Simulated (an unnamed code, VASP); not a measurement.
## SnF2 in two plane-wave programs

Aim: how closely do two programs agree when they are given the same cell, functional and k mesh?

Main program and level: unnamed code; plane waves, with VASP 6.6.1 beside it; single point at LDA.

## 1. Set-up

Symmetry: P2_12_12_1, No. 19, orthorhombic system. The conventional cell has a = 4.989 Å, b = 5.139 Å, c = 8.478 Å, α = 90.00°, β = 90.00°, γ = 90.00°. Nearest to Sn lie 4 F at 1.89 to 2.41 Å. Nearest to F lie 2 Sn at 2.40 to 2.41 Å. Nearest to F lie 2 Sn at 1.89 to 2.26 Å. Farther neighbours and most contacts between anions are not listed.

## 2. VASP: single point, LDA

A single point gives forces, pressure and levels at one fixed geometry, so differences don't come from the geometry; what else differs is listed under the comparison.

Lines of VASP's logs that name or quote its potential files are left out.

Input file INCAR:

```
SYSTEM = SnF2
PREC = Accurate
ENCUT = 520
EDIFF = 1E-07
NELM = 100
ISMEAR = 0
SIGMA = 0.01
LREAL = .FALSE.
ALGO = Normal
GGA = CA
NBANDS = 69
LORBIT = 11
LWAVE = .FALSE.
LCHARG = .FALSE.
KPAR = 4
```

Input file POSCAR:

```
SnF2
1.0
    4.9889000000      0.0000000000      0.0000000000
    0.0000000000      5.1392000000      0.0000000000
    0.0000000000      0.0000000000      8.4777000000
Sn F
4 8
Direct
    0.7260000000      0.5230000000      0.3700000000
    0.7740000000      0.4770000000      0.8700000000
    0.2260000000      0.9770000000      0.6300000000
    0.2740000000      0.0230000000      0.1300000000
    0.6220000000      0.7020000000      0.1150000000
    0.8780000000      0.2980000000      0.6150000000
    0.1220000000      0.7980000000      0.8850000000
    0.3780000000      0.2020000000      0.3850000000
    0.4590000000      0.6630000000      0.5040000000
    0.0410000000      0.3370000000      0.0040000000
    0.9590000000      0.8370000000      0.4960000000
    0.5410000000      0.1630000000      0.9960000000
```

Input file KPOINTS:

```
Automatic mesh
0
Gamma
4 4 3
0 0 0
```

The projector-augmented-wave data sets are Sn_d and F (PBE family, release 64).

Command:

```
$ mpirun -np 4 vasp_std
```

Numbers of over 12 decimals in the logs are rounded to 6 here.

What it wrote:

```text
[banner, memory and clock lines left out]
running    4 mpi-ranks, on    1 nodes
 distrk:  each k-point on    1 cores,    4 groups
 distr:  one band on    1 cores,    1 groups

 POSCAR found type information on POSCAR SnF
 POSCAR found :  2 types and      12 ions
|                                                                             |
|               ----> ADVICE to this user running VASP <----                  |
|                                                                             |
|     You enforced a specific xc type in the INCAR file but a different       |
|     [... a line on the potential file left out ...]
|     I HOPE YOU KNOW WHAT YOU ARE DOING!                                     |
|                                                                             |

 LDA part: xc-table for (Slater(with rela. corr.)+CA(PZ))
 , standard interpolation
 POSCAR, INCAR and KPOINTS ok, starting setup
 FFT: planning ... GRIDC
 FFT: planning ... GRID_SOFT
 FFT: planning ... GRID
 WAVECAR not read
 entering main loop
       N       E                     dE             d eps       ncg     rms          rms(c)
DAV:   1     0.174979847122E+04    0.17498E+04   -0.52477E+04  2838   0.226E+03
DAV:   2     0.308781732974E+03   -0.14410E+04   -0.13667E+04  2716   0.716E+02
DAV:   3    -0.359059938822E+02   -0.34469E+03   -0.33026E+03  2721   0.275E+02
DAV:   4    -0.664215602691E+02   -0.30516E+02   -0.30043E+02  2872   0.886E+01
DAV:   5    -0.674091072201E+02   -0.98755E+00   -0.98354E+00  2716   0.173E+01    0.138E+01
DAV:   6    -0.619387613022E+02    0.54703E+01   -0.19249E+01  3542   0.280E+01    0.595E+00
DAV:   7    -0.618310455889E+02    0.10772E+00   -0.17292E+00  2624   0.565E+00    0.317E+00
DAV:   8    -0.617138216794E+02    0.11722E+00   -0.26116E-01  3209   0.283E+00    0.767E-01
DAV:   9    -0.617054055326E+02    0.84161E-02   -0.30713E-02  3676   0.143E+00    0.239E-01
DAV:  10    -0.617061427195E+02   -0.73719E-03   -0.74071E-03  2901   0.576E-01    0.114E-01
DAV:  11    -0.617063663098E+02   -0.22359E-03   -0.77345E-04  2834   0.132E-01    0.478E-02
DAV:  12    -0.617063633489E+02    0.29608E-05   -0.20307E-04  3316   0.117E-01    0.297E-02
DAV:  13    -0.617063658070E+02   -0.24581E-05   -0.47826E-05  2791   0.355E-02    0.199E-02
DAV:  14    -0.617063621671E+02    0.36398E-05   -0.28152E-05  3164   0.365E-02    0.385E-03
DAV:  15    -0.617063623458E+02   -0.17862E-06   -0.39511E-06  2839   0.136E-02    0.233E-03
DAV:  16    -0.617063623528E+02   -0.70377E-08   -0.69103E-07  2439   0.557E-03
   1 F= -.61706362E+02 E0= -.61706362E+02  d E =-.386138E-22
```

Hardware: 4 MPI ranks of AMD EPYC 9R45 (Zen 5), shared host.

From OUTCAR (step 2):

```text
ion  position               nearest neighbor table
   1  0.726  0.523  0.370-   9 1.89  11 2.26   8 2.40   5 2.41   6 2.50
   2  0.774  0.477  0.870-  10 1.89  12 2.26   7 2.40   6 2.41   5 2.50
   3  0.226  0.977  0.630-  11 1.89   9 2.26   6 2.40   7 2.41   8 2.50
   4  0.274  0.023  0.130-  12 1.89  10 2.26   5 2.40   8 2.41   7 2.50
   5  0.622  0.702  0.115-   4 2.40   1 2.41   2 2.50
   6  0.878  0.298  0.615-   3 2.40   2 2.41   1 2.50
   7  0.122  0.798  0.885-   2 2.40   3 2.41   4 2.50
   8  0.378  0.202  0.385-   1 2.40   4 2.41   3 2.50
   9  0.459  0.663  0.504-   1 1.89   3 2.26
  10  0.041  0.337  0.004-   2 1.89   4 2.26
  11  0.959  0.837  0.496-   3 1.89   1 2.26
  12  0.541  0.163  0.996-   4 1.89   2 2.26

  LATTYP: Found a simple orthorhombic cell.
 ALAT       =     4.9889000000
 B/A-ratio  =     1.0301268817
 C/A-ratio  =     1.6993124737

 Subroutine GETGRP returns: Found  4 space group operations
 (whereof  1 operations were pure point group operations)

The static configuration has the point symmetry C_1 .
 The point group associated with its full space group is D_2 .

 Found     18 irreducible k-points:

   k-points           NKPTS =     18   k-points in BZ     NKDIM =     18   number of bands    NBANDS=     69

   dimension x,y,z NGX =    40 NGY =   40 NGZ =   64
   dimension x,y,z NGXF=    80 NGYF=   80 NGZF=  128

   ENCUT  =  520.0 eV  38.22 Ry    6.18 a.u.   9.28  9.56 15.76*2*pi/ulx,y,z

   NELECT =     112.0000    total number of electrons

 k-points in reciprocal lattice and weights: Automatic mesh
   0.00000000  0.00000000  0.00000000       0.021
   0.25000000  0.00000000  0.00000000       0.042
   0.50000000  0.00000000  0.00000000       0.021
   0.00000000  0.25000000  0.00000000       0.042
   0.25000000  0.25000000  0.00000000       0.083
   0.50000000  0.25000000  0.00000000       0.042
   0.00000000  0.50000000  0.00000000       0.021
   0.25000000  0.50000000  0.00000000       0.042
   0.50000000  0.50000000  0.00000000       0.021
[...]
0.25000000  0.50000000  0.33333333       0.083
   0.50000000  0.50000000  0.33333333       0.042

 average (electrostatic) potential at core
       1-103.1394       2-103.1394       3-103.1394       4-103.1394       5 -75.7312
       6 -75.7312       7 -75.7312       8 -75.7312       9 -77.0692      10 -77.0692
      11 -77.0692      12 -77.0692

 E-fermi :   2.2883

 k-point     1 :       0.0000    0.0000    0.0000
  band No.  band energies     occupation
    ...
     52      -0.7809      2.00000
     53      -0.6871      2.00000
     54       1.5100      2.00000
     55       1.8311      2.00000
     56       2.2231      2.00000
     57       5.4404      0.00000
     58       5.9141      0.00000
     59       6.7493      0.00000
     60       6.9944      0.00000
     61       7.5198      0.00000
    ...

 k-point     2 :       0.2500    0.0000    0.0000
  band No.  band energies     occupation
    ...
     52      -0.7381      2.00000
     53      -0.2667      2.00000
     54       1.7066      2.00000
     55       1.7979      2.00000
     56       1.9082      2.00000
     57       5.7068      0.00000
     58       5.8217      0.00000
     59       6.0818      0.00000
     60       6.7369      0.00000
     61       7.6570      0.00000
    ...

 k-point     3 :       0.5000    0.0000    0.0000
  band No.  band energies     occupation
    ...
     52      -0.7891      2.00000
     53       0.8326      2.00000
     54       0.8326      2.00000
     55       1.9425      2.00000
     56       1.9425      2.00000
     57       5.5934      0.00000
     58       5.5934      0.00000
     59       6.4555      0.00000
     60       6.4555      0.00000
     61       7.2736      0.00000
    ...

  Total        8.3535171      3.0850582      2.0381361      0.0000000      0.0000000      0.0000000
  in kB       61.5745983     22.7402684     15.0233025      0.0000000      0.0000000      0.0000000
  external PRESSURE =      33.1127231 kB  Pullay stress =       0.0000000 kB

  energy-cutoff  :      520.00
  volume of cell :      217.36
      direct lattice vectors                 reciprocal lattice vectors
     4.988900000  0.000000000  0.000000000     0.200444988  0.000000000  0.000000000
     0.000000000  5.139200000  0.000000000     0.000000000  0.194582814  0.000000000
     0.000000000  0.000000000  8.477700000     0.000000000  0.000000000  0.117956521

 POSITION                                       TOTAL-FORCE (eV/Angst)
 -----------------------------------------------------------------------------------
      3.62194      2.68780      3.13675         2.015893     -2.109883     -1.357385
      3.86141      2.45140      7.37560        -2.015893      2.109883     -1.357385
      1.12749      5.02100      5.34095         2.015893      2.109883      1.357385
      1.36696      0.11820      1.10210        -2.015893     -2.109883      1.357385
      3.10310      3.60772      0.97494        -0.297043      0.020787      0.180176
      4.38025      1.53148      5.21379         0.297043     -0.020787      0.180176
      0.60865      4.10108      7.50276        -0.297043     -0.020787     -0.180176
      1.88580      1.03812      3.26391         0.297043      0.020787     -0.180176
      2.28991      3.40729      4.27276        -1.865258      1.060369      1.457034
      0.20454      1.73191      0.03391         1.865258     -1.060369      1.457034
      4.78436      4.30151      4.20494        -1.865258     -1.060369     -1.457034
      2.69899      0.83769      8.44379         1.865258      1.060369     -1.457034
 -----------------------------------------------------------------------------------
    total drift:                                0.000000      0.000001      0.000000

  FREE ENERGIE OF THE ION-ELECTRON SYSTEM (eV)
  ---------------------------------------------------
  free  energy   TOTEN  =       -61.7063623528 eV

  energy  without entropy=      -61.7063623528  energy(sigma->0) =      -61.70636235

 total charge
# of ion       s       p       d       tot
------------------------------------------
    1        1.382   0.621  10.097  12.100
    2        1.382   0.621  10.097  12.100
    3        1.382   0.621  10.097  12.100
    4        1.382   0.621  10.097  12.100
    5        1.737   4.287   0.000   6.024
    6        1.737   4.287   0.000   6.024
    7        1.737   4.287   0.000   6.024
    8        1.737   4.287   0.000   6.024
    9        1.740   4.363   0.000   6.104
   10        1.740   4.363   0.000   6.104
   11        1.740   4.363   0.000   6.104
   12        1.740   4.363   0.000   6.104
--------------------------------------------------
tot         19.438  37.085  40.388  96.911

[... 3 further parts left out ...]
```

The PAW data sets were made with PBE, though LDA sets exist; this is a small mismatch.

## 3. The unnamed code: single point, LDA

The unnamed code runs on its default PAW (the set named soft_2) files.

The same cell, functional (in two slightly different forms), mesh and smearing now go to the unnamed code, which takes its cutoff from its data sets.

Input file input.yaml:

```yaml
crystal:
  lattice:
    - [4.9889, 0.0, 0.0]
    - [0.0, 5.1392, 0.0]
    - [0.0, 0.0, 8.4777]
  atoms:
    - { symbol: Sn, position: [0.726, 0.523, 0.37] }
    - { symbol: Sn, position: [0.774, 0.477, 0.87] }
    - { symbol: Sn, position: [0.226, 0.977, 0.63] }
    - { symbol: Sn, position: [0.274, 0.023, 0.13] }
    - { symbol: F, position: [0.622, 0.702, 0.115] }
    - { symbol: F, position: [0.878, 0.298, 0.615] }
    - { symbol: F, position: [0.122, 0.798, 0.885] }
    - { symbol: F, position: [0.378, 0.202, 0.385] }
    - { symbol: F, position: [0.459, 0.663, 0.504] }
    - { symbol: F, position: [0.041, 0.337, 0.004] }
    - { symbol: F, position: [0.959, 0.837, 0.496] }
    - { symbol: F, position: [0.541, 0.163, 0.996] }
hamiltonian:
  xc: lda
  pseudopotentials: { kind: paw }
kpoints:
  mp_grid: { grid: [4, 4, 3] }
scf:
  occupations: { method: gaussian, width: 0.01 }
  n_extra_bands: 7
output:
  forces: true
  stress: true
  eigenvalues: true
  write_density: true
  write_potential: true
  elf: true
  volumetric_format: npy
```

Command:

```
$ dft run input.yaml --threads 4 --pin off --max-ram 9216MiB --backend cpu --events-out ev --progress --plain --runs-dir out
```

What it wrote:

```text
scf.n_extra_bands = 7 over 56 filled bands (N_el = 112.0): the run solves 63 bands
Engine: dft, aarch64-unknown-linux-gnu
Pseudopotentials: kind: paw
Pseudopotential: Sn, paw, valence charge 14, recommended cutoff 420 eV (normal), Sn.paw
Pseudopotential: F, paw, valence charge 7, recommended cutoff 420 eV (normal), F.paw
Functional definition: SPW92
  exchange = slater_x
  correlation = pw_c
Crystal: 12 atoms, lattice volume = 217.359 Å³
Basis set: ecut = 420 eV, 4245 PW (Γ)
Bands: 63, of which v1, the nominal top of the filled ones, is band 56 counted from 1 (55 counted from 0)
Symmetry: 4 space group operations
Space group: P212121 (ITA 19), of the structure as read, at distance tolerance 6.0e-5 Å
k-points: 18 of 48 (time reversal used)
Non-local potential: Sn, projectors of the file, l = 0: 2, l = 1: 2, l = 2: 2, l = 3: 2
Non-local potential: F, projectors of the file, l = 0: 2, l = 1: 2, l = 2: 1
PAW form: soft (Blöchl's): semilocal exchange-correlation on the pseudo side does not see the compensation charge
PAW frozen core: Sn, regenerated for the run's functional, and the local potential with it (the file was generated under x = pbe(κ = 0.804, μ = 0.219515), c = pbe(β = 0.066725))
PAW frozen core: F, regenerated for the run's functional, and the local potential with it (the file was generated under x = pbe(κ = 0.804, μ = 0.219515), c = pbe(β = 0.066725))
PAW one-centre angular grid: Sn, 590 points (default); XC on 64 Gauss nodes
PAW one-centre angular grid: F, 110 points (default); XC on 64 Gauss nodes
Initial density: superposition of atomic densities (neutral atoms: chi_scale 0, normalization atom), corrected by the library's trained network
Initial wavefunctions: pseudopotential atomic-orbital guess
Functional: x = slater, c = lda
SCF iter   1: F=—  HF=-29870.595262 eV  |F-HF|=—  |Δ(HF+E_count)|=         —  Δρ=1.74e-2  dr2=4.77e-1  ethr=1.77e-3  ⟨swp⟩=6.1  Hψ=4711  notcnv=0
preconditioner: auto → Resta (q_TF=auto, 2.443 Å⁻¹)  ε∞=3.5  [insulator: Δε(μ)=2.772 eV  Ē_g=16.851 eV  σ=0.010 eV  W_gap=1.00  n_scr=46 (ndim 8)  ℏωp=26.7 eV  f_vac=0.142  D(μ)=0.00/eV (n_scr^D=0)  ε∞_Penn≈3.5]
SCF iter   2: F=—  HF=-29870.473446 eV  |F-HF|=—  |Δ(HF+E_count)|=   1.22e-1  Δρ=5.94e-3  dr2=3.04e-2  ethr=4.26e-4  ⟨swp⟩=2.0  Hψ=2363  notcnv=0  defer=49
SCF iter   3: F=—  HF=-29870.464907 eV  |F-HF|=—  |Δ(HF+E_count)|=   8.54e-3  Δρ=1.82e-3  dr2=4.19e-3  ethr=2.71e-5  ⟨swp⟩=2.0  Hψ=2098  notcnv=0  defer=49
SCF iter   4: F=—  HF=-29870.463792 eV  |F-HF|=—  |Δ(HF+E_count)|=   1.12e-3  Δρ=7.41e-4  dr2=7.55e-4  ethr=3.74e-6  ⟨swp⟩=3.0  Hψ=2168  notcnv=0  defer=49
SCF iter   5: F=—  HF=-29870.463614 eV  |F-HF|=—  |Δ(HF+E_count)|=   1.78e-4  Δρ=1.56e-4  dr2=4.12e-5  ethr=6.74e-7  ⟨swp⟩=2.1  Hψ=2128  notcnv=0  defer=49
SCF iter   6: F=—  HF=-29870.463649 eV  |F-HF|=—  |Δ(HF+E_count)|=   3.50e-5  Δρ=3.91e-5  dr2=2.83e-6  ethr=3.68e-8  ⟨swp⟩=2.4  Hψ=1515  notcnv=0  defer=49
SCF iter   7: F=—  HF=-29870.463651 eV  |F-HF|=—  |Δ(HF+E_count)|=   1.32e-6  Δρ=8.16e-6  dr2=1.73e-7  ethr=2.53e-9  ⟨swp⟩=2.3  Hψ=1545  notcnv=0  defer=49
SCF iter   8: F=-29870.463651 eV  HF=-29870.463651 eV  |F-HF|=1.27e-9  |Δ(HF+E_count)|=   5.25e-8  Δρ=2.05e-6  dr2=1.08e-8  ethr=8.93e-11  ⟨swp⟩=14.9  Hψ=8368  notcnv=0
SCF 1 converged in 8 iterations: F = -29870.463651 eV  dr2 = 1.08e-8
  greatest PAW one-centre occupation: 0.995 electrons in one spin orbital (limit 2), on the Sn atom at site 0 (counted from 0), in its partial waves of l = 2
SCF converged after 8 iterations
Free energy (F): -29870.463651 eV
Harris-Foulkes:  -29870.463651 eV  (|F-HF|=1.27e-9)
Internal energy: -29870.463651 eV  (E = F + TS)
E sigma→0 (E₀):  -29870.463651 eV
Fermi energy:    5.904454 eV
--- Per-component energies (eV) ---
  E_band       = -898.873481
  E_kinetic    = 2388.400394
  E_local      = -9688.883979  (includes V_loc(G=0)·N_el)
  E_nonlocal   = 493.757055
  E_hartree    = 4522.919131
  E_xc         = -2140.129567
  E_vxc        = -1200.918577  (∫ρ·V_xc dr)
  E_paw        = -17468.117407  (= ΣΔE_a)
  E_vpaw       = -1937.085144  (= ΣTr[D̂ρ^β])
  E_aug_tail   = 0.016166  (compensation charges beyond the density's cutoff)
  E_ewald      = -7981.031050
  E_core_change = 2.605607  (= ΣΔE_core)
  E_smearing   = -0.000000  (= −TS)
  E_closure    = -0.000000  (closes the sum)
  Σ components = -29870.463651   (vs F -29870.463651, Δ=0.00e0)
--- Forces (eV/Å), atoms counted from 1 ---
  atom   1  Sn     1.86510968    -2.01783555    -1.22832390
  atom   2  Sn    -1.86510968     2.01783555    -1.22832390
  atom   3  Sn     1.86510968     2.01783555     1.22832390
  atom   4  Sn    -1.86510968    -2.01783555     1.22832390
  atom   5  F     -0.30188608     0.02025353     0.19823698
  atom   6  F      0.30188608    -0.02025353     0.19823698
  atom   7  F     -0.30188608    -0.02025353    -0.19823698
  atom   8  F      0.30188608     0.02025353    -0.19823698
  atom   9  F     -1.73459230     0.99558440     1.34896134
  atom  10  F      1.73459230    -0.99558440     1.34896134
  atom  11  F     -1.73459230    -0.99558440    -1.34896134
  atom  12  F      1.73459230     0.99558440    -1.34896134
  max |Σ_I F_I| component: 4.44e-16 eV/Å
--- Stress (GPa, compression-positive) ---
        5.794772       0.000000       0.000000
        0.000000       2.249555       0.000000
        0.000000       0.000000       1.158351
  P = ⅓ Tr σ = 3.0676 GPa (30.676 kbar)
--- Band table (eV; the first three rows and the last of 18) ---
  k-point 0: bands = [... 52 lower, 1.6180, 3.7872, 4.1088, 4.4866, 7.7548, 8.2299, 9.0569, 9.2992, ... 3 higher]
  k-point 1: bands = [... 52 lower, 1.8852, 3.0048, 4.3780, 4.4670, 8.0939, 8.5994, 8.8052, 9.4332, ... 3 higher]
  k-point 2: bands = [... 52 lower, 2.1075, 3.8659, 4.0570, 4.0829, 7.9489, 8.1627, 8.4270, 9.0523, ... 3 higher]
  k-point 17: bands = [... 52 lower, 3.6302, 3.6302, 3.8792, 3.8792, 7.5838, 7.5838, 8.1983, 8.1983, ... 3 higher]
```

Wall time 6.9 s (4 threads of Arm Neoverse V2, shared host); peak memory 0.67 GiB; 26 s of CPU time.

Reading the cycles: dr2 is the Hartree energy of the density residual (eV), the measure of convergence; HF is the Harris–Foulkes estimate of the energy, which meets the free energy F at convergence.

The run ends at a pressure of 3.07 GPa, with forces up to 3.0 eV/Å.

## 4. Comparison

Known differences besides the potentials themselves: the two LDA forms differ slightly; the cutoff is 420 eV in the unnamed code and 520 eV in VASP; the unnamed code makes its cores anew for this functional, VASP keeps those of its PBE data sets; VASP's log shows a relativistic correction to its local exchange, the unnamed code's none. Total energies have different zeros and are not compared.

The two programs side by side:

```csv
quantity,unnamed code,VASP,difference
pressure (GPa),3.07,3.31,-0.24
pressure without the unnamed code's Pulay correction (GPa),2.40,3.31,-0.91
gap on the k mesh (eV),2.836,2.786,+0.050
```

Forces on 7 of the 12 atoms, those with the largest forces and the largest differences (eV/Å; atoms numbered as in POSCAR):

```csv
atom,"unnamed code x, y, z","VASP x, y, z"
Sn1,"1.865, -2.018, -1.228","2.016, -2.110, -1.357"
Sn2,"-1.865, 2.018, -1.228","-2.016, 2.110, -1.357"
Sn3,"1.865, 2.018, 1.228","2.016, 2.110, 1.357"
Sn4,"-1.865, -2.018, 1.228","-2.016, -2.110, 1.357"
F9,"-1.735, 0.996, 1.349","-1.865, 1.060, 1.457"
F10,"1.735, -0.996, 1.349","1.865, -1.060, 1.457"
F11,"-1.735, -0.996, -1.349","-1.865, -1.060, -1.457"
```

The forces differ by 95 meV/Å r.m.s., which is 6.9 % of the r.m.s. force of 1.38 eV/Å (both taken over all components). A gap on the mesh is an upper bound, since the band edges may lie between its points. The unnamed code's pressure holds a Pulay correction of 0.67 GPa; VASP's holds none.

## 5. What the set-up changes

Further runs change the set-up of one program: the unnamed code's method, potentials or start, or VASP's data sets, cutoff or form of LDA. The table gives the unnamed code less VASP for each quantity, since a change that brings one quantity closer may part another.

```csv
run,r.m.s. force difference (meV/Å),pressure (GPa),gap on the k mesh (eV),pressure without the unnamed code's Pulay correction (GPa)
as above,95,-0.24,0.050,-0.91
cores kept as stored,92,-0.22,0.048,-0.80
The unnamed code's larger PAW set (cutoff 1300 eV),93,-0.25,0.047,
norm-conserving potentials (cutoff 1143 eV),30,0.024,0.035,
```

Wall times of the further runs, in the table's order: the unnamed code 4.7 s, the unnamed code 41 s and the unnamed code 22 s, on 4 threads of Arm Neoverse V2, shared host.

## 6. What came out

```
r.m.s. force difference (single point, LDA)         : 6.9 % of the r.m.s. force
difference in gap on the k mesh (single point, LDA) : 0.050 eV
```

What this shows: The r.m.s. force difference is 6.9 % of the r.m.s. force (single point, LDA), beyond the 3 % picked in this series as the mark of a large difference. Single point, LDA, norm-conserving potentials (cutoff 1143 eV): r.m.s. force difference goes from 95 to 30 meV/Å; the difference in pressure goes from -0.24 to 0.024 GPa; the difference in gap on the k mesh goes from 0.050 to 0.035 eV. 1 further run of this series is not shown here. Such differences can come from data sets, numerical settings and the points named under the comparisons, not from the functional's error against experiment.

[Lines on the potential files, build, host, timing and source positions are cut from VASP's logs without a mark.]

[Logs are printed without paths, hosts, clocks, repeated set-up lines and the standing remarks that a program may print on its own settings, such as how far it seeks lower states.]

[Hosts, paths, dates, database ids (printed as entryN), source tags and the programs' standing remarks are cut or masked in the printed files.]

[VASP's PBE data sets in a run with another functional are called a small mismatch above; for pressures it isn't always small: they can move by 1 GPa and more.]
